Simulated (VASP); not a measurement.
# LiVO2 (P4/mmm) in VASP: further runs

Runs on LiVO2. Level: PBEsol. Tasks: single point.

Everything below comes from runs of VASP 6.6.1. Logs are shortened: lines on timing, memory, paths and dates and some standing lists are left out, and cuts for length are marked.

**1. The cell of the first run**

It takes space group P4/mmm (No. 123, tetragonal). The conventional cell has a = 3.030 Å, b = 3.030 Å, c = 3.918 Å, α = 90.00°, β = 90.00°, γ = 90.00°. Li (site symmetry 4/mmm) has 6 O at 1.96 to 2.14 Å within 2.6 Å. Within 2.6 Å of V (site symmetry 4/mmm) lie 6 O at 1.96 to 2.14 Å. Within 2.6 Å of O (site symmetry 4/mmm) lie 2 Li at 1.96 Å and 4 V at 2.14 Å. Within 2.6 Å of O (site symmetry 4/mmm) lie 2 V at 1.96 Å and 4 Li at 2.14 Å.

**2. Single point, PBEsol, collinear spin, zero start**

File INCAR:

```
SYSTEM = LiVO2
PREC = Accurate ; ENCUT = 520
EDIFF = 1E-7 ; ISMEAR = -1
SIGMA = 0.15 ; LREAL = .False.
LASPH = .True. ; NELM = 150
ALGO = Normal ; ISIF = 2
LWAVE = .False. ; LCHARG = .False.
ISPIN = 2 ; MAGMOM = 0 0 0 0
LORBIT = 11 ; NUPDOWN = 0.0
LMAXMIX = 4 ; GGA = PS
NBANDS = 26
```

File KPOINTS:

```
regular mesh
0
Gamma
  7 7 6
  0 0 0
```

File POSCAR:

```
LiVO2
1.0
    3.0295250000      0.0000000000      0.0000000000
    0.0000000000      3.0295250000      0.0000000000
    0.0000000000      0.0000000000      3.9179980000
Li V O
1 1 2
Direct
    0.0000000000      0.0000000000      0.0000000000
    0.5000000000      0.5000000000      0.5000000000
    0.0000000000      0.0000000000      0.5000000000
    0.5000000000      0.5000000000      0.0000000000
```

Potentials or basis: VASP PAW PBE potentials, release 64 (Li_sv, V_sv, O).

Command:

```bash
cat potpaw_PBE.64/Li_sv/POTCAR potpaw_PBE.64/V_sv/POTCAR potpaw_PBE.64/O/POTCAR > POTCAR
mpirun -np 1 vasp_std > vasp.out
```

OUTCAR:

```text
SYSTEM = LiVO2
   PREC = Accurate
   ENCUT = 520
   EDIFF = 1E-7
   ISMEAR = -1
   LREAL = .False.
   LASPH = .True.
   NELM = 150
   ISIF = 2
   ISPIN = 2
   LORBIT = 11
   NUPDOWN = 0.0
   GGA = PS

 ion  position               nearest neighbor table
   1  0.000  0.000  0.000-   3 1.96   3 1.96   4 2.14   4 2.14   4 2.14   4 2.14
   2  0.500  0.500  0.500-   4 1.96   4 1.96   3 2.14   3 2.14   3 2.14   3 2.14
   3  0.000  0.000  0.500-   1 1.96   1 1.96   2 2.14   2 2.14   2 2.14   2 2.14
   4  0.500  0.500  0.000-   2 1.96   2 1.96   1 2.14   1 2.14   1 2.14   1 2.14

  LATTYP: Found a simple tetragonal cell.
 ALAT       =     3.0295250000
 C/A-ratio  =     1.2932713874

  Lattice vectors:

 A1 = (   3.0295250000,   0.0000000000,   0.0000000000)
 A2 = (   0.0000000000,   3.0295250000,   0.0000000000)
 A3 = (   0.0000000000,   0.0000000000,   3.9179980000)

Analysis of symmetry for initial positions (statically):
=====================================================================
 Subroutine PRICEL returns:
 Original cell was already a primitive cell.

 Routine SETGRP: Setting up the symmetry group for a
 simple tetragonal supercell.

 Subroutine GETGRP returns: Found 16 space group operations
 (whereof 16 operations were pure point group operations)
 out of a pool of 16 trial point group operations.

The static configuration has the point symmetry D_4h.

Analysis of symmetry for dynamics (positions and initial velocities):
=====================================================================
 Subroutine PRICEL returns:
 Original cell was already a primitive cell.

 Routine SETGRP: Setting up the symmetry group for a
 simple tetragonal supercell.

 Subroutine GETGRP returns: Found 16 space group operations
 (whereof 16 operations were pure point group operations)
 out of a pool of 16 trial point group operations.

The dynamic configuration has the point symmetry D_4h.

Analysis of structural, dynamic, and magnetic symmetry:
=====================================================================
 Subroutine PRICEL returns:
 Original cell was already a primitive cell.

 Routine SETGRP: Setting up the symmetry group for a
 simple tetragonal supercell.

 Subroutine GETGRP returns: Found 16 space group operations
 (whereof 16 operations were pure point group operations)
 out of a pool of 16 trial point group operations.

The overall configuration has the point symmetry D_4h.

 Subroutine INISYM returns: Found 16 space group operations
 (whereof 16 operations are pure point group operations),
 and found     1 'primitive' translations
[... 127 lines left out ...]
   IVDW    =     0    specifies the selected vdW correction
   LEPSILON=     F    determine dielectric tensor
   LRPA    =     F    only Hartree local field effects (RPA)
 spin polarized calculation
  energy-cutoff  :      520.00
  volume of cell :       35.96
 maximum number of plane-waves:       991
 NGX is ok and might be reduce to    24
   NGX = 11   NGY = 11   NGZ = 15

 number of electron      28.0000001 magnetization      -0.0000000

 number of electron      28.0000001 magnetization       0.0000000

 Free energy of the ion-electron system (eV)
  ---------------------------------------------------
  ext. energy  EPLUGINS =         0.00000000
  ---------------------------------------------------
  free energy    TOTEN  =       -30.68102635 eV

  energy without entropy =      -30.47471309  energy(sigma->0) =      -30.57786972

 E-fermi :   7.1076     XC(G=0): -11.8807

 val. band max:        7.1024947331   @ k =   0.0000   0.0000   0.5000
 cond. band min:       7.1182318719   @ k =   0.1429   0.1429   0.1667
 fundamental gap:      0.0157371388
 Fermi energy:         7.1076106308

 spin component 1

 k-point     1 :       0.0000    0.0000    0.0000
  band No.  band energies     occupation
      1     -58.1864      1.00000
      2     -37.4630      1.00000
      3     -32.1793      1.00000
      4     -32.0406      1.00000
      5     -32.0406      1.00000
      6     -13.1616      1.00000
[... 685 lines left out ...]
     25      23.2894      0.00000
     26      23.4207      0.00000

 [... further k-points ...]

 spin component 2

 k-point     1 :       0.0000    0.0000    0.0000
  band No.  band energies     occupation
      1     -58.1864      1.00000
      2     -37.4630      1.00000
      3     -32.1793      1.00000
      4     -32.0406      1.00000
      5     -32.0406      1.00000
      6     -13.1616      1.00000
[... 685 lines left out ...]
     25      23.2894      0.00000
     26      23.4207      0.00000

 [... further k-points ...]

------------------------ aborting loop because EDIFF is reached ----------------------------------------

  FORCE on cell =-STRESS in cart. coord.  units (eV):
  Direction    XX          YY          ZZ          XY          YZ          ZX
  --------------------------------------------------------------------------------------
  -------------------------------------------------------------------------------------
  Total       -4.4849994     -4.4849994     -4.0141393      0.0000000     -0.0000000      0.0000000
  in kB     -199.8295340   -199.8295340   -178.8503217      0.0000000     -0.0000000      0.0000000
  external PRESSURE =    -192.8364632 kB  Pullay stress =       0.0000000 kB

 VOLUME and BASIS-vectors are now :
 -----------------------------------------------------------------------------
  energy-cutoff  :      520.00
  volume of cell :       35.96
      direct lattice vectors                 reciprocal lattice vectors
     3.029525000  0.000000000  0.000000000     0.330084749  0.000000000  0.000000000
     0.000000000  3.029525000  0.000000000     0.000000000  0.330084749  0.000000000
     0.000000000  0.000000000  3.917998000     0.000000000  0.000000000  0.255232392

 POSITION                                       TOTAL-FORCE (eV/Angst)
 -----------------------------------------------------------------------------------
      0.00000      0.00000      0.00000         0.000000      0.000000      0.000000
      1.51476      1.51476      1.95900         0.000000      0.000000      0.000000
      0.00000      0.00000      1.95900         0.000000      0.000000      0.000000
      1.51476      1.51476      0.00000         0.000000      0.000000      0.000000
 -----------------------------------------------------------------------------------
    total drift:                                0.000000     -0.000000     -0.000000

  FREE ENERGIE OF THE ION-ELECTRON SYSTEM (eV)
  ---------------------------------------------------
  free  energy   TOTEN  =       -30.6810263489 eV

  energy  without entropy=      -30.4747130902  energy(sigma->0) =      -30.57786972

 total charge

# of ion       s       p       d       tot
------------------------------------------
    1        2.023   0.071   0.000   2.093
    2        2.207   6.210   2.961  11.378
    3        1.543   3.450   0.000   4.993
    4        1.552   3.443   0.000   4.995
--------------------------------------------------
tot          7.325  13.174   2.961  23.460

 magnetization (x)

# of ion       s       p       d       tot
------------------------------------------
    1        0.000   0.000   0.000   0.000
    2       -0.000  -0.000  -0.000  -0.000
    3        0.000   0.000   0.000   0.000
    4        0.000   0.000   0.000   0.000
--------------------------------------------------
tot          0.000   0.000  -0.000   0.000
```

Wall time 88 s (1 thread of Intel Xeon 8259CL, shared host); peak memory 0.2 GiB.

What came out:

| Item | Value |
| --- | --- |
| Free energy | -30.6810 eV |
| Net moment | 0.00 μB per cell |
| Valence electrons inside the program's atomic spheres | Li 2.09; V 11.38; O 4.99, 5.00 |

Caveat: the cutoff is under 1.25 times the usual one of these potentials, so pressure, stress and relaxed cells hold a basis-set (Pulay) error; the PAW data sets were made with another functional, which shifts forces and pressure a little; the total moment is fixed, so each spin has its own Fermi level.

**3. Single point, PBEsol, collinear spin, ferromagnetic start**

File INCAR:

```
  ALGO = Normal
  EDIFF = 1E-6
  ENCUT = 520
  GGA = PS
  ISIF = 2
  ISMEAR = -1
  ISPIN = 2
  LASPH = True
  LCHARG = False
  LMAXMIX = 4
  LORBIT = 11
  LREAL = False
  LWAVE = False
  MAGMOM = 0 0.34 0.01 -0.01
  NBANDS = 26
  NELM = 150
  NUPDOWN = 0.4
  PREC = Accurate
  SIGMA = 0.15
```

File KPOINTS:

```
k-points
0
Gamma
  7 7 6
```

POSCAR is that of step 2.

Potentials or basis: VASP PAW PBE potentials, release 64 (Li_sv, V_sv, O).

Command:

```bash
cat potpaw_PBE.64/Li_sv/POTCAR potpaw_PBE.64/V_sv/POTCAR potpaw_PBE.64/O/POTCAR > POTCAR
mpirun -np 1 vasp_std > vasp.out
```

OUTCAR:

```text
EDIFF = 1E-6
   ENCUT = 520
   GGA = PS
   ISIF = 2
   ISMEAR = -1
   ISPIN = 2
   LASPH = True
   LORBIT = 11
   LREAL = False
   NELM = 150
   NUPDOWN = 0.4
   PREC = Accurate

 ion  position               nearest neighbor table
   1  0.000  0.000  0.000-   3 1.96   3 1.96   4 2.14   4 2.14   4 2.14   4 2.14
   2  0.500  0.500  0.500-   4 1.96   4 1.96   3 2.14   3 2.14   3 2.14   3 2.14
   3  0.000  0.000  0.500-   1 1.96   1 1.96   2 2.14   2 2.14   2 2.14   2 2.14
   4  0.500  0.500  0.000-   2 1.96   2 1.96   1 2.14   1 2.14   1 2.14   1 2.14

[... 1623 lines left out ...]
      direct lattice vectors                 reciprocal lattice vectors
     3.029525000  0.000000000  0.000000000     0.330084749  0.000000000  0.000000000
     0.000000000  3.029525000  0.000000000     0.000000000  0.330084749  0.000000000
     0.000000000  0.000000000  3.917998000     0.000000000  0.000000000  0.255232392

 POSITION                                       TOTAL-FORCE (eV/Angst)
 -----------------------------------------------------------------------------------
      0.00000      0.00000      0.00000         0.000000      0.000000      0.000000
      1.51476      1.51476      1.95900         0.000000      0.000000      0.000000
      0.00000      0.00000      1.95900         0.000000      0.000000      0.000000
      1.51476      1.51476      0.00000         0.000000      0.000000      0.000000
 -----------------------------------------------------------------------------------
    total drift:                                0.000000     -0.000000     -0.000000

  FREE ENERGIE OF THE ION-ELECTRON SYSTEM (eV)
  ---------------------------------------------------
  free  energy   TOTEN  =       -30.6904231622 eV

  energy  without entropy=      -30.4873840048  energy(sigma->0) =      -30.58890358

 total charge

# of ion       s       p       d       tot
------------------------------------------
    1        2.023   0.071   0.000   2.094
    2        2.207   6.210   2.960  11.377
    3        1.543   3.451   0.000   4.994
    4        1.552   3.444   0.000   4.996
--------------------------------------------------
tot          7.325  13.176   2.960  23.461

 magnetization (x)

# of ion       s       p       d       tot
------------------------------------------
    1       -0.000  -0.000   0.000  -0.000
    2        0.002   0.002   0.375   0.380
    3       -0.000   0.004   0.000   0.004
    4       -0.001  -0.010   0.000  -0.010
--------------------------------------------------
tot          0.002  -0.003   0.375   0.373
```

It took 75 s on 1 thread of Intel Xeon 8259CL, shared host; peak memory 0.19 GiB.

Results:

```yaml
Free_energy: -30.6904 eV
Net_moment: 0.40 μB per cell
Site_moments: Li -0.00; V +0.38; O +0.00, -0.01 μB
Valence_electrons_inside_the_program's_atomic_spheres: Li 2.09; V 11.38; O 4.99, 5.00
```

Caveat: the cutoff is under 1.25 times the usual one of these potentials, so pressure, stress and relaxed cells hold a basis-set (Pulay) error; the PAW data sets were made with another functional, which shifts forces and pressure a little; the total moment is fixed, so each spin has its own Fermi level.

**4. Single point, PBEsol, collinear spin, ferromagnetic start**

File INCAR:

```
PREC = Accurate ; ENCUT = 520
EDIFF = 1E-6 ; ISMEAR = -1
SIGMA = 0.15 ; LREAL = False
LASPH = True ; NELM = 150
ALGO = Normal ; ISIF = 2
LWAVE = False ; LCHARG = True
ISPIN = 2 ; MAGMOM = 0 0.76 0.02 -0.02
LORBIT = 11 ; NUPDOWN = 0.9
LMAXMIX = 4 ; GGA = PS
LELF = True ; LVHAR = True
NBANDS = 26
```

File KPOINTS:

```
regular mesh
0
Gamma
  7 7 6
```

POSCAR is that of step 3.

Command:

```bash
cat potpaw_PBE.64/Li_sv/POTCAR potpaw_PBE.64/V_sv/POTCAR potpaw_PBE.64/O/POTCAR > POTCAR
mpirun -np 1 vasp_std > vasp.out
```

It took 75 s on 1 thread of Intel Xeon 8259CL, shared host; peak memory 0.19 GiB.

The run converged. Its results:

| Quantity | Value |
| --- | --- |
| Free energy | -30.7225 eV |
| Net moment | 0.90 μB per cell |
| Site moments | Li -0.00; V +0.85; O +0.01, -0.02 μB |
| Valence electrons inside the program's atomic spheres | Li 2.09; V 11.38; O 5.00 |

Caveat: the cutoff is under 1.25 times the usual one of these potentials, so pressure, stress and relaxed cells hold a basis-set (Pulay) error; the PAW data sets were made with another functional, which shifts forces and pressure a little; the total moment is fixed, so each spin has its own Fermi level.

**5. Single point, PBEsol, collinear spin, ferromagnetic start**

INCAR: that of step 4 with these lines changed.

```diff
@@ -6,4 +6,4 @@
 LWAVE = False ; LCHARG = True
-ISPIN = 2 ; MAGMOM = 0 0.76 0.02 -0.02
-LORBIT = 11 ; NUPDOWN = 0.9
+ISPIN = 2 ; MAGMOM = 0 1.09 0.02 -0.03
+LORBIT = 11 ; NUPDOWN = 1.3
 LMAXMIX = 4 ; GGA = PS
```

KPOINTS is that of step 4.

POSCAR is that of step 4.

Command:

```bash
cat potpaw_PBE.64/Li_sv/POTCAR potpaw_PBE.64/V_sv/POTCAR potpaw_PBE.64/O/POTCAR > POTCAR
mpirun -np 1 vasp_std > vasp.out
```

Run time: 68 s. Hardware: 1 thread of Intel Xeon 8259CL, shared host; peak memory 0.2 GiB.

It converged, with:

* Free energy: -30.7559 eV
* Net moment: 1.30 μB per cell
* Site moments: Li -0.00; V +1.22; O +0.02, -0.03 μB
* Valence electrons inside the program's atomic spheres: Li 2.10; V 11.38; O 5.00

Caveat: the cutoff is under 1.25 times the usual one of these potentials, so pressure, stress and relaxed cells hold a basis-set (Pulay) error; the PAW data sets were made with another functional, which shifts forces and pressure a little; the total moment is fixed, so each spin has its own Fermi level.

**6. Single point, PBEsol, collinear spin, ferromagnetic start**

File INCAR:

```
SYSTEM = LiVO2
ALGO = Normal
EDIFF = 1E-7
ENCUT = 520
GGA = PS
ISIF = 2
ISMEAR = -1
ISPIN = 2
LASPH = .TRUE.
LCHARG = .FALSE.
LMAXMIX = 4
LORBIT = 11
LREAL = .FALSE.
LWAVE = .FALSE.
MAGMOM = 0 1.48 0.04 -0.04
NBANDS = 26
NELM = 150
NUPDOWN = 1.8
PREC = Accurate
SIGMA = 0.15
```

File KPOINTS:

```
k-points
0
G
  7 7 6
  0 0 0
```

POSCAR is that of step 5.

Potentials or basis: VASP PAW PBE potentials, release 64 (Li_sv, V_sv, O).

Command:

```bash
cat potpaw_PBE.64/Li_sv/POTCAR potpaw_PBE.64/V_sv/POTCAR potpaw_PBE.64/O/POTCAR > POTCAR
mpirun -np 1 vasp_std > vasp.out
```

Wall time 80 s (1 thread of Intel Xeon 8259CL, shared host); peak memory 0.2 GiB.

The run converged. Its results:

```
Free energy                                           : -30.7529 eV
Net moment                                            : 1.80 μB per cell
Site moments                                          : Li -0.00; V +1.67; O +0.03, -0.04 μB
Valence electrons inside the program's atomic spheres : Li 2.10; V 11.38; O 5.01
```

Caveat: the cutoff is under 1.25 times the usual one of these potentials, so pressure, stress and relaxed cells hold a basis-set (Pulay) error; the PAW data sets were made with another functional, which shifts forces and pressure a little; the total moment is fixed, so each spin has its own Fermi level.

**7. Summary**

| spin | fixed moment (μB) | moment (μB) |
| --- | --- | --- |
| collinear, zero start | 0.0 | 0.00 |
| collinear, ferromagnetic start | 0.4 | 0.40 |
| collinear, ferromagnetic start | 0.9 | 0.90 |
| collinear, ferromagnetic start | 1.3 | 1.30 |
| collinear, ferromagnetic start | 1.8 | 1.80 |

Alike in all rows: task single point; level PBEsol; potentials or basis VASP PAW PBE potentials, release 64 (Li_sv, V_sv, O); cell as given; k mesh 7 × 7 × 6; cutoff (eV) 520; smearing fermi-dirac 0.15 eV.

Caveats: the cutoff is under 1.25 times the usual one of these potentials, so pressure, stress and relaxed cells hold a basis-set (Pulay) error; the PAW data sets were made with another functional, which shifts forces and pressure a little; the total moment is fixed, so each spin has its own Fermi level.

Total energies depend on the potentials used, so only differences within one code and one set of settings carry meaning.
